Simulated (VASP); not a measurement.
# Rb2ScAuI6 (Fm-3m) in VASP: vibrations by perturbation theory with PBEsol

Aim: the vibrations by perturbation theory of Rb2ScAuI6 with PBEsol.

Everything below comes from runs of VASP 6.6.1. Logs are shortened: lines on timing, memory, paths and dates and some standing lists are left out, and cuts for length are marked.

## Step 1: The cell of the first run

The structure is cubic, space group Fm-3m (No. 225). The conventional cell has a = 11.582 Å, b = 11.582 Å, c = 11.582 Å, α = 90.00°, β = 90.00°, γ = 90.00°. Within 5.4 Å of Rb (site symmetry -43m) lie 12 I at 4.09 Å and 4 Sc at 5.02 Å and 4 Au at 5.02 Å. Within 3.8 Å of Sc (site symmetry m-3m) lie 6 I at 2.86 Å. Within 3.9 Å of Au (site symmetry m-3m) lie 6 I at 2.93 Å. I (site symmetry 4mm) has 1 Sc at 2.86 Å and 1 Au at 2.93 Å within 3.8 Å.

## Step 2: Vibrations by perturbation theory, PBEsol

File INCAR:

```
PREC = Accurate ; ENCUT = 520
EDIFF = 1E-8 ; ISMEAR = 0
SIGMA = 0.05 ; LREAL = F
LASPH = T ; NELM = 100
ALGO = Normal ; ISIF = 2
LWAVE = F ; LCHARG = F
GGA = PS ; NBANDS = 52
IBRION = 8 ; NSW = 1
KPAR = 4
```

File KPOINTS:

```
Automatic mesh
0
Gamma
  4 4 4
```

File POSCAR:

```
Rb2ScAuI6
1.0
    0.0000000000      5.7909927864      5.7909927864
    5.7909927864      0.0000000000      5.7909927864
    5.7909927864      5.7909927864      0.0000000000
Rb Sc Au I
2 1 1 6
Direct
    0.7500000000      0.7500000000      0.7500000000
    0.2500000000      0.2500000000      0.2500000000
    0.0000000000      0.0000000000      0.0000000000
    0.5000000000      0.5000000000      0.5000000000
    0.7528019697      0.2471980303      0.2471980303
    0.2471980303      0.2471980303      0.7528019697
    0.2471980303      0.7528019697      0.7528019697
    0.2471980303      0.7528019697      0.2471980303
    0.7528019697      0.2471980303      0.7528019697
    0.7528019697      0.7528019697      0.2471980303
```

Potentials or basis: VASP PAW PBE potentials, release 64 (Rb_sv, Sc_sv, Au, I).

The run is started by

```
$ cat potpaw_PBE.64/Rb_sv/POTCAR potpaw_PBE.64/Sc_sv/POTCAR potpaw_PBE.64/Au/POTCAR potpaw_PBE.64/I/POTCAR > POTCAR
$ mpirun -np 4 vasp_std > vasp.out
```

OUTCAR:

```text
PREC = Accurate
   ENCUT = 520
   EDIFF = 1E-8
   ISMEAR = 0
   LREAL = F
   LASPH = T
   NELM = 100
   ISIF = 2
   GGA = PS
   IBRION = 8
   NSW = 1

 ion  position               nearest neighbor table
   1  0.750  0.750  0.750-   7 4.09   9 4.09  10 4.09   5 4.09   8 4.09  10 4.09   5 4.09   6 4.09
                             9 4.09   6 4.09   7 4.09   8 4.09   2 5.79   2 5.79   2 5.79   2 5.79
   2  0.250  0.250  0.250-   5 4.09   9 4.09  10 4.09   7 4.09   8 4.09  10 4.09   6 4.09   7 4.09
                             9 4.09   5 4.09   6 4.09   8 4.09   1 5.79   1 5.79   1 5.79   1 5.79
   3  0.000  0.000  0.000-   5 2.86   6 2.86   7 2.86   8 2.86   9 2.86  10 2.86
   4  0.500  0.500  0.500-   5 2.93   6 2.93   7 2.93   8 2.93   9 2.93  10 2.93
   5  0.753  0.247  0.247-   3 2.86   4 2.93   2 4.09   1 4.09   1 4.09   2 4.09
   6  0.247  0.247  0.753-   3 2.86   4 2.93   2 4.09   1 4.09   1 4.09   2 4.09
   7  0.247  0.753  0.753-   3 2.86   4 2.93   1 4.09   1 4.09   2 4.09   2 4.09
   8  0.247  0.753  0.247-   3 2.86   4 2.93   2 4.09   1 4.09   1 4.09   2 4.09
   9  0.753  0.247  0.753-   3 2.86   4 2.93   1 4.09   1 4.09   2 4.09   2 4.09
[... 730 lines left out ...]
  6Y     0.001295    0.018128   -0.000000   -0.001295    0.018128    0.000000    0.000000   -0.106761    0.000000   -0.000000   -0.281196    0.000000    0.000000   -0.074560    0.000000    0.000000   -0.488183    0.000000   -0.000000   -0.074560    0.000000    0.000000    0.467805   -0.482106   -0.000000    0.467805    0.482106    0.000000    0.053395    0.000000
  6Z    -0.000000    0.000000    0.006607   -0.000000    0.000000    0.006607    0.000000   -0.000000    2.155198    0.000000    0.000000    0.782676   -1.188702    0.000000    0.467577    0.000000   -0.000000   -4.799604    1.188702    0.000000    0.467577   -0.000000   -1.188702    0.467577    0.000000    1.188702    0.467577   -0.000000    0.000000   -0.021793
  7X     0.006607   -0.000000   -0.000000    0.006607   -0.000000   -0.000000    2.155198    0.000000    0.000000    0.782676    0.000000    0.000000   -0.021793   -0.000000   -0.000000    0.467577    0.000000    1.188702   -4.799604    0.000000    0.000000    0.467577    1.188702    0.000000    0.467577   -1.188702    0.000000    0.467577   -0.000000   -1.188702
  7Y    -0.000000    0.018128   -0.001295    0.000000    0.018128    0.001295    0.000000   -0.106761    0.000000    0.000000   -0.281196   -0.000000   -0.000000    0.053395   -0.000000    0.000000   -0.074560    0.000000    0.000000   -0.488183   -0.000000    0.482106    0.467805    0.000000   -0.482106    0.467805   -0.000000    0.000000   -0.074560   -0.000000
  7Z     0.000000   -0.001295    0.018128    0.000000    0.001295    0.018128   -0.000000    0.000000   -0.106761    0.000000   -0.000000   -0.281196    0.000000    0.000000    0.053395    0.482106    0.000000    0.467805    0.000000   -0.000000   -0.488183    0.000000   -0.000000   -0.074560    0.000000    0.000000   -0.074560   -0.482106    0.000000    0.467805
  8X     0.018128    0.000000    0.001295    0.018128   -0.000000   -0.001295   -0.106761    0.000000    0.000000   -0.281196    0.000000    0.000000    0.467805   -0.482106   -0.000000   -0.074560   -0.000000    0.000000    0.467805    0.482106    0.000000   -0.488183    0.000000    0.000000    0.053395    0.000000    0.000000   -0.074560    0.000000    0.000000
  8Y    -0.000000    0.006607    0.000000   -0.000000    0.006607    0.000000    0.000000    2.155198   -0.000000    0.000000    0.782676    0.000000   -1.188702    0.467577    0.000000   -0.000000    0.467577   -1.188702    1.188702    0.467577    0.000000    0.000000   -4.799604   -0.000000   -0.000000   -0.021793    0.000000    0.000000    0.467577    1.188702
  8Z     0.001295   -0.000000    0.018128   -0.001295   -0.000000    0.018128   -0.000000    0.000000   -0.106761   -0.000000    0.000000   -0.281196    0.000000    0.000000   -0.074560   -0.000000   -0.482106    0.467805   -0.000000    0.000000   -0.074560   -0.000000    0.000000   -0.488183    0.000000   -0.000000    0.053395    0.000000    0.482106    0.467805
  9X     0.018128   -0.000000   -0.001295    0.018128    0.000000    0.001295   -0.106761    0.000000    0.000000   -0.281196    0.000000    0.000000    0.467805    0.482106    0.000000   -0.074560    0.000000    0.000000    0.467805   -0.482106   -0.000000    0.053395    0.000000    0.000000   -0.488183    0.000000    0.000000   -0.074560   -0.000000    0.000000
  9Y    -0.000000    0.006607    0.000000   -0.000000    0.006607    0.000000    0.000000    2.155198   -0.000000    0.000000    0.782676    0.000000    1.188702    0.467577    0.000000    0.000000    0.467577    1.188702   -1.188702    0.467577    0.000000   -0.000000   -0.021793    0.000000    0.000000   -4.799604   -0.000000   -0.000000    0.467577   -1.188702
  9Z    -0.001295   -0.000000    0.018128    0.001295   -0.000000    0.018128   -0.000000    0.000000   -0.106761   -0.000000    0.000000   -0.281196   -0.000000    0.000000   -0.074560    0.000000    0.482106    0.467805    0.000000    0.000000   -0.074560    0.000000   -0.000000    0.053395   -0.000000    0.000000   -0.488183   -0.000000   -0.482106    0.467805
 10X     0.018128   -0.001295    0.000000    0.018128    0.001295    0.000000   -0.106761    0.000000    0.000000   -0.281196    0.000000    0.000000    0.467805   -0.000000    0.482106    0.053395   -0.000000    0.000000    0.467805    0.000000   -0.482106   -0.074560   -0.000000    0.000000   -0.074560   -0.000000    0.000000   -0.488183   -0.000000    0.000000
 10Y    -0.001295    0.018128    0.000000    0.001295    0.018128   -0.000000    0.000000   -0.106761    0.000000   -0.000000   -0.281196    0.000000   -0.000000   -0.074560    0.000000    0.000000    0.053395    0.000000    0.000000   -0.074560    0.000000   -0.000000    0.467805    0.482106    0.000000    0.467805   -0.482106    0.000000   -0.488183    0.000000
 10Z    -0.000000    0.000000    0.006607   -0.000000    0.000000    0.006607    0.000000   -0.000000    2.155198    0.000000    0.000000    0.782676    1.188702    0.000000    0.467577   -0.000000    0.000000   -0.021793   -1.188702    0.000000    0.467577    0.000000    1.188702    0.467577   -0.000000   -1.188702    0.467577    0.000000   -0.000000   -4.799604

 Eigenvectors and eigenvalues of the dynamical matrix
   1 f  =    5.692064 THz    35.764292 2PiTHz  189.866812 cm-1    23.540474 meV
   2 f  =    5.692064 THz    35.764292 2PiTHz  189.866812 cm-1    23.540474 meV
   3 f  =    5.692064 THz    35.764292 2PiTHz  189.866812 cm-1    23.540474 meV
   4 f  =    4.284688 THz    26.921488 2PiTHz  142.921805 cm-1    17.720037 meV
   5 f  =    2.744481 THz    17.244084 2PiTHz   91.546038 cm-1    11.350257 meV
   6 f  =    2.744481 THz    17.244084 2PiTHz   91.546038 cm-1    11.350257 meV
[... 16 lines left out ...]
  23 f  =    0.600756 THz     3.774659 2PiTHz   20.039051 cm-1     2.484525 meV
  24 f  =    0.600756 THz     3.774659 2PiTHz   20.039051 cm-1     2.484525 meV
  25 f/i=    0.005889 THz     0.037004 2PiTHz    0.196448 cm-1     0.024356 meV
  26 f/i=    0.005889 THz     0.037004 2PiTHz    0.196448 cm-1     0.024356 meV
  27 f/i=    0.005889 THz     0.037004 2PiTHz    0.196448 cm-1     0.024356 meV
  28 f/i=    0.902183 THz     5.668586 2PiTHz   30.093601 cm-1     3.731129 meV
  29 f/i=    0.902183 THz     5.668586 2PiTHz   30.093601 cm-1     3.731129 meV
  30 f/i=    0.902183 THz     5.668586 2PiTHz   30.093601 cm-1     3.731129 meV

 ELASTIC MODULI CONTR FROM IONIC RELAXATION (kBar)
 Direction    XX          YY          ZZ          XY          YZ          ZX
 --------------------------------------------------------------------------------
 XX        -164.8154     73.3963     73.3963      0.0000      0.0000      0.0000
 YY          73.3963   -164.8154     73.3963     -0.0000      0.0000      0.0000
 ZZ          73.3963     73.3963   -164.8154     -0.0000     -0.0000     -0.0000
 XY           0.0000     -0.0000      0.0000    -13.4437     -0.0000     -0.0000
 YZ           0.0000      0.0000     -0.0000      0.0000    -13.4437     -0.0000
 ZX           0.0000     -0.0000     -0.0000     -0.0000     -0.0000    -13.4437
 --------------------------------------------------------------------------------
```

stdout:

```text
POSCAR found type information on POSCAR RbScAuI
 POSCAR found :  4 types and      10 ions
 scaLAPACK will be used
 -----------------------------------------------------------------------------
|                                                                             |
|                                                                             |
|     You enforced a specific xc type in the INCAR file but a different       |
|     I HOPE YOU KNOW WHAT YOU ARE DOING!                                     |
|                                                                             |
 -----------------------------------------------------------------------------

 LDA part: xc-table for (Slater+PW92), standard interpolation
 POSCAR, INCAR and KPOINTS ok, starting setup
 FFT: planning ... GRIDC
 FFT: planning ... GRID_SOFT
 FFT: planning ... GRID
 WAVECAR not read
 entering main loop
 Linear response reoptimize wavefunctions to high precision
 Linear response DOF=           5
 Linear response progress:
 first order change of Fermi-energy   0.11457E-03
 force on displaced ion       1 direction 1 :  -0.139   0.000  -0.000
 Linear response progress:
 first order change of Fermi-energy  -0.19740E-03
 force on displaced ion       3 direction 1 :  -5.131  -0.000  -0.000
 Linear response progress:
 first order change of Fermi-energy   0.13410E-03
 force on displaced ion       4 direction 1 :  -1.723   0.000   0.000
 Linear response progress:
 first order change of Fermi-energy   0.20372E+00
 force on displaced ion       5 direction 1 :  -4.800   0.000   0.000
 Linear response progress:
 first order change of Fermi-energy   0.10621E-03
 force on displaced ion       5 direction 2 :  -0.001  -0.488  -0.000
 Linear response finished
```

It took 28 min on 4 MPI ranks of Intel Xeon Platinum 8488C (Sapphire Rapids), shared host; peak memory 1.6 GiB.

Results:

```yaml
Highest_phonon_frequency_at_Γ_LO-TO_splitting_left_out: 190 cm⁻¹
Most_unstable_mode: 30i cm⁻¹
```

Phonon frequencies in cm⁻¹ (negative: imaginary):
```
              q point                                                                                    frequencies
(0.000, 0.000, 0.000)  -30 -30 -30 0 0 0 20 20 20 23 23 23 23 23 23 25 25 25 57 57 57 72 72 92 92 92 143 190 190 190
```

Caveat: some modes are imaginary; spin-orbit coupling is left out, which moves the levels of the heavy elements.
